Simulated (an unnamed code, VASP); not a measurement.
# Cross-check of BPO4 between VASP and the unnamed code, part 3 of 3

One calculation is typed for both programs; each brings its own data sets. How far apart do they land? The cell is taken from a series of runs on this material, whose earlier steps may have relaxed, scaled, displaced or heated it; both programs get it as it stands.

VASP 6.6.1 and the unnamed code.

So far: Starting point; the unnamed code: dielectric response, LDA; VASP: dielectric response, LDA; Differences.

## (5) VASP: dielectric response, PBEsol

Level of this step: PBEsol; plane waves and PAW (B, P, O) (VASP).

The response to a field tests empty states and converges slowly with the mesh. The cell compared in this pair holds 62.77 Å³, against 61.59 Å³ for the pair before.

Contents of INCAR:

```
SYSTEM = BPO4
PREC = Accurate
ENCUT = 520
EDIFF = 1E-08
NELM = 120
ISMEAR = 0
SIGMA = 0.01
LREAL = .FALSE.
ALGO = Normal
GGA = PS
NBANDS = 22
LORBIT = 11
LWAVE = .FALSE.
LCHARG = .FALSE.
ISIF = 2
LEPSILON = .TRUE.
LASPH = .TRUE.
GGA_COMPAT = .FALSE.
EFERMI = MIDGAP
KPAR = 2
```

Contents of POSCAR:

```
BPO4
1.0
   -2.1719221720      2.1719221720      3.3267978731
    2.1719221720     -2.1719221720      3.3267978731
    2.1719221720      2.1719221720     -3.3267978731
B P O
1 1 4
Direct
    0.2500000000      0.7500000000      0.5000000000
    0.0000000000      0.0000000000      0.0000000000
    0.2693470966      0.3865346603      0.4018494351
    0.6134653397      0.0153147748      0.8828124362
    0.9846852252      0.8674976615      0.5981505649
    0.1325023385      0.7306529034      0.1171875638
```

Contents of KPOINTS:

```
Automatic mesh
0
Gamma
6 6 6
0 0 0
```

The projector-augmented-wave data sets are B, P and O (PBE family, release 64).

Run with:

```console
$ mpirun -np 2 vasp_std
```

Numbers of over 12 decimals in the logs are rounded to 6 here.

Log:

```text
[banner, memory and clock lines left out]
running    2 mpi-ranks, on    1 nodes
[...]
|                                                                             |
|               ----> ADVICE to this user running VASP <----                  |
|                                                                             |
|     You enforced a specific xc type in the INCAR file but a different       |
|     [... a line on the potential file left out ...]
|     I HOPE YOU KNOW WHAT YOU ARE DOING!                                     |
|                                                                             |

 LDA part: xc-table for (Slater+PW92), standard interpolation
 POSCAR, INCAR and KPOINTS ok, starting setup
[...]
entering main loop
       N       E                     dE             d eps       ncg     rms          rms(c)
DAV:   1     0.180513662278E+03    0.18051E+03   -0.17536E+04  1584   0.136E+03
DAV:   2    -0.426391967813E+02   -0.22315E+03   -0.21619E+03  2156   0.314E+02
[...]
RMM:  12    -0.311245296566E+00    0.51828E-06   -0.26003E-06  7482   0.160E-04    0.209E-05
RMM:  13    -0.311245042555E+00    0.25401E-06   -0.21687E-06  5676   0.882E-05    0.453E-06
 change of polarisation eV/A/(eV/A) component  2 :     0.000     0.575    -0.000
 dielectric tensor                  component  2 :     0.000     2.657    -0.000
 Linear response to external field, progress :
  Direction:   3
       N       E                     dE             d eps       ncg     rms          rms(c)
RMM:   1    -0.305865177704E+00   -0.30587E+00   -0.82613E-01  5495   0.300E+00
RMM:   2    -0.310383190038E+00   -0.45180E-02   -0.70651E-03  5178   0.485E-01    0.109E+00
RMM:   3    -0.299355322518E+00    0.11028E-01   -0.22147E-02  5253   0.888E-01    0.592E-01
RMM:   4    -0.305346992764E+00   -0.59917E-02   -0.44874E-03  5397   0.439E-01    0.228E-01
[...]
RMM:  10    -0.316035908481E+00   -0.53387E-06   -0.90002E-08  5306   0.622E-04    0.612E-05
RMM:  11    -0.316034143725E+00    0.17648E-05   -0.98245E-07  4669   0.146E-04    0.219E-05
RMM:  12    -0.316034153227E+00   -0.95023E-08   -0.10905E-06  3680   0.949E-05    0.746E-06
 change of polarisation eV/A/(eV/A) component  3 :    -0.022    -0.008     0.583
 dielectric tensor                  component  3 :    -0.065    -0.024     2.681
 Born effective charges drift removed
```

Hardware: 2 MPI ranks of Intel Xeon Platinum 8375C at 2.90GHz (Ice Lake), shared host.

Parts of OUTCAR (step 5):

```text
  Total        0.3404005      0.3404005      0.4372365      0.0000001      0.0000000      0.0000000
  in kB        8.6881203      8.6881203     11.1596879      0.0000032      0.0000000      0.0000000
  external PRESSURE =       9.5119761 kB  Pullay stress =       0.0000000 kB

 POSITION                                       TOTAL-FORCE (eV/Angst)
 -----------------------------------------------------------------------------------
      2.17192      0.00000      1.66340         0.000000     -0.000000     -0.000000
      0.00000      0.00000      0.00000         0.000000      0.000000      0.000000
      1.12731      0.61826      0.84511        -0.048586     -0.023037     -0.036728
      0.61826      3.21654     -0.84511        -0.023037      0.048586      0.036728
      1.04461      1.55366      4.17191         0.048586      0.023037     -0.036728
      1.55366     -1.04461      2.48168         0.023037     -0.048586      0.036728
 -----------------------------------------------------------------------------------
    total drift:                               -0.000000     -0.000000     -0.000000

 MACROSCOPIC STATIC DIELECTRIC TENSOR (including local field effects in DFT)
 ------------------------------------------------------
           2.656864     0.000000     0.000000
          -0.000000     2.656864     0.000000
           0.000000     0.000000     2.681314
 ------------------------------------------------------

[... 1 part as in an earlier step ...]

[... 1 further part left out ...]
```

## (6) the unnamed code: dielectric response, PBEsol

The same cell, functional and mesh now go to the unnamed code, which takes its cutoff from its data sets.

The cell is taken from a series of runs on this material, whose earlier steps may have relaxed, scaled, displaced or heated it; both programs get it as it stands.

Contents of input.yaml:

```yaml
crystal:
  lattice:
    - [-2.171922172, 2.171922172, 3.3267978731]
    - [2.171922172, -2.171922172, 3.3267978731]
    - [2.171922172, 2.171922172, -3.3267978731]
  atoms:
    - { symbol: B, position: [0.25, 0.75, 0.5] }
    - { symbol: P, position: [0.0, 0.0, 0.0] }
    - { symbol: O, position: [0.2693470966, 0.3865346603, 0.4018494351] }
    - { symbol: O, position: [0.6134653397, 0.0153147748, 0.8828124362] }
    - { symbol: O, position: [0.9846852252, 0.8674976615, 0.5981505649] }
    - { symbol: O, position: [0.1325023385, 0.7306529034, 0.1171875638] }
kpoints:
  mp_grid: { grid: [6, 6, 6] }
hamiltonian:
  xc: pbesol
scf:
  occupations: { method: fixed }
output:
  eigenvalues: true
dielectric: {}
```

Run with:

```console
$ dft run input.yaml --threads 8 --pin off --max-ram 16384MiB --backend cpu --events-out ev --progress --plain --runs-dir out
```

Log:

```text
[...]
Crystal: 6 atoms, lattice volume = 62.773 Å³
Basis set: ecut = 420 eV, 1251 PW (Γ), exchange–correlation on 64×64×64 points (8 copies of the dense FFT grid, shifted against one another)
Bands: 22, of which v1, the nominal top of the filled ones, is band 16 counted from 1 (15 counted from 0)
Symmetry: 4 space group operations
k-points: 112 of 216 (irreducible under 1 space group operation, time reversal used)
[...]
0.57163    2.69929    0.00000
        -0.00000    0.00000    2.82475
    site 1:
         3.71057    0.52764   -0.00000
        -0.52764    3.71057   -0.00000
[...]
site 2:
[...]
site 3:
[...]
site 4:
[...]
0.90571    0.00628   -1.64887
    site 5:
        -1.06661    0.02102   -0.00329
        -0.00098   -2.13832    0.93276
        -0.00628    0.90571   -1.64887
  Z* charge neutrality: 6.028e-6 e pre-enforcement
[...]
[key lines of the parts left out:]
SCF converged after 8 iterations
Free energy (F): -3140.159695 eV
Fermi energy:    2.855790 eV
```

Wall time 23 s (8 threads of Arm Neoverse N1, shared host); peak memory 0.79 GiB.

## (7) Differences

What differs besides the data sets and the points named for the pairs above, as far as they apply: the unnamed code makes its cores anew for this functional, VASP keeps those of its PBE data sets. Total energies have different zeros and are not compared.

Both answers:

```
                                    quantity  unnamed  VASP  difference
                                       ε∞ xx    2.66   2.66     +0.17 %
                                       ε∞ yy    2.66   2.66     +0.17 %
                                       ε∞ zz    2.69   2.68     +0.20 %
Born charge of B1 (mean of the diagonal) (e)    2.74   2.73       +0.01
Born charge of P2 (mean of the diagonal) (e)    3.73   3.69       +0.04
Born charge of O3 (mean of the diagonal) (e)   -1.62  -1.61       -0.01
```

## (8) Summary of results

- difference in ε∞ zz (dielectric response, LDA): 0.18 %
- difference in ε∞ zz (dielectric response, PBEsol): 0.20 %

What this shows: The difference in ε∞ zz is 0.20 % (dielectric response, PBEsol), within the 5 % picked in this series as the mark of a large difference. How closely two codes agree says nothing of how well the functional describes the real material.

[Lines on the potential files, build, host, timing and source positions are cut from VASP's logs without a mark.]

[Logs are printed without paths, hosts, clocks, repeated set-up lines and the standing remarks that a program may print on its own settings, such as how far it seeks lower states.]

[Hosts, paths, dates, database ids (printed as entryN), source tags and the programs' standing remarks are cut or masked in the printed files.]

[VASP runs that did not converge can be left out without a line of their own.]
